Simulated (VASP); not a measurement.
# LaMg (Pm-3m) in VASP: vibrations by perturbation theory with LDA

Aim: the vibrations by perturbation theory of LaMg with LDA.

Program: VASP 6.6.1. These are calculated values, not measurements. Logs are shortened: lines on timing, memory, paths and dates and some standing lists are left out, and cuts for length are marked.

## (1) The cell of the first run

It takes space group Pm-3m (No. 221, cubic). The conventional cell has a = 3.863 Å, b = 3.863 Å, c = 3.863 Å, α = 90.00°, β = 90.00°, γ = 90.00°. La (site symmetry m-3m) has 8 Mg at 3.35 Å and 6 La at 3.86 Å within 4.4 Å. Within 4.4 Å of Mg (site symmetry m-3m) lie 8 La at 3.35 Å and 6 Mg at 3.86 Å.

## (2) Vibrations by perturbation theory, LDA

INCAR reads:

```
PREC = Accurate
ENCUT = 520
EDIFF = 1E-8
ISMEAR = 1
SIGMA = 0.27211
LREAL = False
LASPH = True
NELM = 60
ALGO = Normal
ISIF = 2
LWAVE = False
LCHARG = False
GGA = CA
IBRION = 8
NSW = 1
```

KPOINTS reads:

```
Automatic mesh
0
Gamma
  8 8 8
```

POSCAR reads:

```
LaMg
1.0
    3.8634549700      0.0000000000      0.0000000000
    0.0000000000      3.8634549700      0.0000000000
    0.0000000000      0.0000000000      3.8634549700
La Mg
1 1
Direct
    0.5000000000      0.5000000000      0.5000000000
    0.0000000000      0.0000000000      0.0000000000
```

Potentials or basis: VASP PAW LDA potentials, release 64 (La, Mg).

Run with:

```sh
cat potpaw_LDA.64/La/POTCAR potpaw_LDA.64/Mg/POTCAR > POTCAR
mpirun -np 1 vasp_std > vasp.out
```

OUTCAR:

```text
PREC = Accurate
   ENCUT = 520
   EDIFF = 1E-8
   ISMEAR = 1
   LREAL = False
   LASPH = True
   NELM = 60
   ISIF = 2
   GGA = CA
   IBRION = 8
   NSW = 1

 ion  position               nearest neighbor table
   1  0.500  0.500  0.500-   2 3.35   2 3.35   2 3.35   2 3.35   2 3.35   2 3.35   2 3.35   2 3.35

   2  0.000  0.000  0.000-   1 3.35   1 3.35   1 3.35   1 3.35   1 3.35   1 3.35   1 3.35   1 3.35

  LATTYP: Found a simple cubic cell.
 ALAT       =     3.8634549700

  Lattice vectors:

 A1 = (   3.8634549700,   0.0000000000,   0.0000000000)
 A2 = (   0.0000000000,   3.8634549700,   0.0000000000)
 A3 = (   0.0000000000,   0.0000000000,   3.8634549700)

Analysis of symmetry for initial positions (statically):
=====================================================================
 Subroutine PRICEL returns:
 Original cell was already a primitive cell.

 Routine SETGRP: Setting up the symmetry group for a
 simple cubic supercell.

 Subroutine GETGRP returns: Found 48 space group operations
 (whereof 48 operations were pure point group operations)
 out of a pool of 48 trial point group operations.

The static configuration has the point symmetry O_h .

Analysis of symmetry for dynamics (positions and initial velocities):
=====================================================================
 Subroutine PRICEL returns:
 Original cell was already a primitive cell.

 Routine SETGRP: Setting up the symmetry group for a
 simple cubic supercell.

 Subroutine GETGRP returns: Found 48 space group operations
 (whereof 48 operations were pure point group operations)
 out of a pool of 48 trial point group operations.

The dynamic configuration has the point symmetry O_h .

 Subroutine INISYM returns: Found 48 space group operations
 (whereof 48 operations are pure point group operations),
 and found     1 'primitive' translations

----------------------------------------------------------------------------------------

                                     Primitive cell

  volume of cell :      57.6670

  direct lattice vectors                    reciprocal lattice vectors
     3.863454970  0.000000000  0.000000000     0.258835681  0.000000000  0.000000000
     0.000000000  3.863454970  0.000000000     0.000000000  0.258835681  0.000000000
     0.000000000  0.000000000  3.863454970     0.000000000  0.000000000  0.258835681

  length of vectors
     3.863454970  3.863454970  3.863454970     0.258835681  0.258835681  0.258835681

  position of ions in fractional coordinates (direct lattice)
     0.500000000  0.500000000  0.500000000
     0.000000000  0.000000000  0.000000000

  ion indices of the primitive-cell ions
   primitive index   ion index
                 1           1
                 2           2

----------------------------------------------------------------------------------------

 KPOINTS: Automatic mesh

Automatic generation of k-mesh.
 Grid dimensions read from file:
 generate k-points for:    8    8    8

 Generating k-lattice:

  Cartesian coordinates                     Fractional coordinates (reciprocal lattice)
     0.032354460  0.000000000  0.000000000     0.125000000  0.000000000  0.000000000
     0.000000000  0.032354460  0.000000000     0.000000000  0.125000000  0.000000000
     0.000000000  0.000000000  0.032354460     0.000000000  0.000000000  0.125000000

  Length of vectors
     0.032354460  0.032354460  0.032354460

  Shift w.r.t. Gamma in fractional coordinates (k-lattice)
     0.000000000  0.000000000  0.000000000

 Subroutine IBZKPT returns following result:
 ===========================================

 Found     35 irreducible k-points:

 Following reciprocal coordinates:
            Coordinates               Weight
  0.000000  0.000000  0.000000      1.000000
  0.125000  0.000000  0.000000      6.000000
  0.250000  0.000000  0.000000      6.000000
  0.375000  0.000000  0.000000      6.000000
  0.500000  0.000000  0.000000      3.000000
  0.125000  0.125000  0.000000     12.000000
[... 16 lines left out ...]
  0.375000  0.375000  0.125000     24.000000
  0.500000  0.375000  0.125000     24.000000
 [... further k-points ...]
   k-points           NKPTS =     35   k-points in BZ     NKDIM =     35   number of bands    NBANDS=     10
   number of dos      NEDOS =    301   number of ions     NIONS =      2
   total plane-waves  NPLWV =  27000
   dimension x,y,z NGX =    30 NGY =   30 NGZ =   30
   dimension x,y,z NGXF=    60 NGYF=   60 NGZF=   60
   ions per type =               1   1
   NGX,Y,Z   is equivalent  to a cutoff of  12.91, 12.91, 12.91 a.u.
   NGXF,Y,Z  is equivalent  to a cutoff of  25.82, 25.82, 25.82 a.u.
 SYSTEM =  unknown system
   PREC   = accura    normal or accurate (medium, high low for compatibility)
   ISTART =      0    job   : 0-new  1-cont  2-samecut
   ICHARG =      2    charge: 1-file 2-atom 10-const
   ISPIN  =      1    spin polarized calculation?
   LNONCOLLINEAR =      F non collinear calculations
   LSORBIT =      F    spin-orbit coupling
   LASPH  =      T    aspherical Exc in radial PAW
   ENCUT  =  520.0 eV  38.22 Ry    6.18 a.u.   7.18  7.18  7.18*2*pi/ulx,y,z
   NELM   =     60;   NELMIN=  2; NELMDL= -5     # of ELM steps
   EDIFF  = 0.1E-07   stopping-criterion for ELM
   LREAL  =      F    real-space projection
   EDIFFG = 0.1E-06   stopping-criterion for IOM
   NSW    =      1    number of steps for IOM
   IBRION =      8    ionic relax: 0-MD 1-quasi-New 2-CG
   NFREE  =      0    steps in history (QN), initial steepest desc. (CG)
   ISIF   =      2    stress and relaxation
   ISYM   =      2    0-nonsym 1-usesym 2-fastsym
   POTIM  = 0.5000    time-step for ionic-motion
   TEBEG  =    0.0;   TEEND  =   0.0 temperature during run
   PSTRESS=    0.0 pullay stress
   NELECT =      13.0000    total number of electrons
   NUPDOWN=      -1.0000    fix difference up-down
   EMIN   =  10.00;   EMAX   =-10.00  energy-range for DOS
   EFERMI =   0.00;   METHOD = LEGACY
   ISMEAR =     1;   SIGMA  =   0.27  broadening in eV -4-tet -1-fermi 0-gaus
   EFERMI_NEDOS =   21; number of points for ismear=-14 and -15
   IALGO  =     38    algorithm
   IMIX   =      4    mixing-type and parameters
     AMIX     =   0.40;   BMIX     =  1.00
     AMIX_MAG =   1.60;   BMIX_MAG =  1.00
  volume/ion in A,a.u.               =      28.83       194.58
  Fermi-wavevector in a.u.,A,eV,Ry     =   0.996353  1.882835 13.506778  0.992720
  Thomas-Fermi vector in A             =   2.128436
   LORBIT       =      0    0 simple, 1 ext, 2 COOP (PROOUT), +10 PAW based schemes
   GGA     = CA    functional components
   LHFCALC =     F    Hartree Fock is set to
   AEXX    =    0.0000 exact exchange contribution
   IVDW    =     0    specifies the selected vdW correction
   LEPSILON=     F    determine dielectric tensor
   LRPA    =     F    only Hartree local field effects (RPA)
 non-spin polarized calculation
 Methfessel and Paxton  Order N= 1 SIGMA  =   0.27
  energy-cutoff  :      520.00
  volume of cell :       57.67
 maximum number of plane-waves:      1596
 NGX is ok and might be reduce to    30
   NGX = 15   NGY = 15   NGZ = 15

--------------------------------------- Ionic step        1  -------------------------------------------

 number of electron      13.0000002 magnetization

 Free energy of the ion-electron system (eV)
  ---------------------------------------------------
  ext. energy  EPLUGINS =         0.00000000
  ---------------------------------------------------
  free energy    TOTEN  =        -7.60268367 eV

  energy without entropy =       -7.59148478  energy(sigma->0) =       -7.59895071

 E-fermi :   5.8637     XC(G=0):  -9.5127

 val. band max:        5.8539236164   @ k =   0.3750   0.0000   0.0000
 cond. band min:       5.9009971207   @ k =   0.5000   0.5000   0.1250
 fundamental gap:      0.0470735043
 Fermi energy:         5.8636935178

 k-point     1 :       0.0000    0.0000    0.0000
  band No.  band energies     occupation
      1     -26.7704      2.00000
      2     -10.2453      2.00000
      3     -10.2453      2.00000
      4     -10.2453      2.00000
      5       0.9678      2.00000
      6       5.1948      2.00279
      7       5.1948      2.00279
      8       7.5218     -0.00000
      9       7.5243     -0.00000
     10       7.5538     -0.00000
[... 287 lines left out ...]
 k-point    24 :       0.5000    0.3750    0.1250
  band No.  band energies     occupation
      1     -26.6747      2.00000
      2     -10.7859      2.00000
      3     -10.6881      2.00000
      4     -10.2213      2.00000
      5       3.1092      2.00000
      6       5.3901      2.03364
      7       5.8441      1.12176
      8       6.5812     -0.00123
      9       7.4551     -0.00000
     10       7.5049     -0.00000

 [... further k-points ...]
[... 5 lines left out ...]
  --------------------------------------------------------------------------------------
  -------------------------------------------------------------------------------------
  Total       -0.1109875     -0.1109875     -0.1109875     -0.0000000     -0.0000000     -0.0000000
  in kB       -3.0835929     -3.0835929     -3.0835929     -0.0000000     -0.0000000     -0.0000000
  external PRESSURE =      -3.0835929 kB  Pullay stress =       0.0000000 kB

 VOLUME and BASIS-vectors are now :
 -----------------------------------------------------------------------------
  energy-cutoff  :      520.00
  volume of cell :       57.67
      direct lattice vectors                 reciprocal lattice vectors
     3.863454970  0.000000000  0.000000000     0.258835681  0.000000000  0.000000000
     0.000000000  3.863454970  0.000000000     0.000000000  0.258835681  0.000000000
     0.000000000  0.000000000  3.863454970     0.000000000  0.000000000  0.258835681

 POSITION                                       TOTAL-FORCE (eV/Angst)
 -----------------------------------------------------------------------------------
      1.93173      1.93173      1.93173         0.000000      0.000000      0.000000
      0.00000      0.00000      0.00000         0.000000      0.000000      0.000000
 -----------------------------------------------------------------------------------
    total drift:                                0.000000      0.000000     -0.000000

  FREE ENERGIE OF THE ION-ELECTRON SYSTEM (eV)
  ---------------------------------------------------
  free  energy   TOTEN  =        -7.6026836745 eV

  energy  without entropy=       -7.5914847776  energy(sigma->0) =       -7.59895071

[... ionic steps 2 to 3 ...]

--------------------------------------- Ionic step        4  -------------------------------------------

------------------------ aborting loop because EDIFF is reached ----------------------------------------

[... ionic steps 5 to 6 ...]

--------------------------------------- Ionic step        7  -------------------------------------------

 Free energy of the ion-electron system (eV)
  ---------------------------------------------------
  ---------------------------------------------------
  free energy    TOTEN  =        -0.00247701 eV

  energy without entropy =       -0.00247701

------------------------ aborting loop because EDIFF is reached ----------------------------------------

 INTERNAL STRAIN TENSOR  FOR ION    2  DIRECTION 1   (eV/Angst):
 -----------------------------------------------------------------------------
    -0.00300  0.00000  0.00000
     0.00000  0.00535  0.00000
     0.00000  0.00000  0.00535

 INTERNAL STRAIN TENSOR FOR ION    2 for displacements in x,y,z  (eV/Angst):
          X           Y           Z          XY          YZ          ZX
  --------------------------------------------------------------------------------
  x     0.00000     0.00000     0.00000     0.00000     0.00000     0.00000
  y     0.00000     0.00000     0.00000     0.00000     0.00000     0.00000
  z     0.00000     0.00000     0.00000     0.00000     0.00000     0.00000

 SECOND DERIVATIVES (NOT SYMMETRIZED)
 ------------------------------------
               1X          1Y          1Z          2X          2Y          2Z
  1X    -3.250993   -0.000000    0.000000    3.250993    0.000000   -0.000000
  1Y    -0.000000   -3.250993    0.000000    0.000000    3.250993   -0.000000
  1Z    -0.000000   -0.000000   -3.250993    0.000000    0.000000    3.250993
  2X     3.228336   -0.000000   -0.000000   -3.228336    0.000000    0.000000
  2Y    -0.000000    3.228336   -0.000000    0.000000   -3.228336    0.000000
  2Z    -0.000000   -0.000000    3.228336    0.000000    0.000000   -3.228336

 Eigenvectors and eigenvalues of the dynamical matrix
 ----------------------------------------------------

   1 f  =    6.179240 THz    38.825311 2PiTHz  206.117266 cm-1    25.555272 meV
             X         Y         Z           dx          dy          dz
      1.931727  1.931727  1.931727     0.387057    0.000000    0.000000
      0.000000  0.000000  0.000000    -0.922056    0.000000    0.000000
[... 21 lines left out ...]
   6 f/i=    0.007712 THz     0.048453 2PiTHz    0.257231 cm-1     0.031893 meV
             X         Y         Z           dx          dy          dz
      1.931727  1.931727  1.931727     0.922056    0.000000    0.000000
      0.000000  0.000000  0.000000     0.387057    0.000000    0.000000

--------------------------------------------------------------------------------------------------------

 ELASTIC MODULI CONTR FROM IONIC RELAXATION (kBar)
 Direction    XX          YY          ZZ          XY          YZ          ZX
 --------------------------------------------------------------------------------
 XX           0.0000      0.0000      0.0000      0.0000      0.0000      0.0000
 YY           0.0000      0.0000      0.0000      0.0000      0.0000      0.0000
 ZZ           0.0000      0.0000      0.0000      0.0000      0.0000      0.0000
 XY           0.0000      0.0000      0.0000      0.0000      0.0000      0.0000
 YZ           0.0000      0.0000      0.0000      0.0000      0.0000      0.0000
 ZX           0.0000      0.0000      0.0000      0.0000      0.0000      0.0000
 --------------------------------------------------------------------------------
```

It took 3.6 min on 1 thread of AMD EPYC 7R13, shared host; peak memory 0.29 GiB.

Results:

```
Highest phonon frequency at Γ : 206 cm⁻¹
```

Phonon frequencies in cm⁻¹ (negative: imaginary):
| q point | frequencies |
| --- | --- |
| (0.000, 0.000, 0.000) | 0 0 0 206 206 206 |

Caveat: spin-orbit coupling is left out, which moves the levels of the heavy elements.
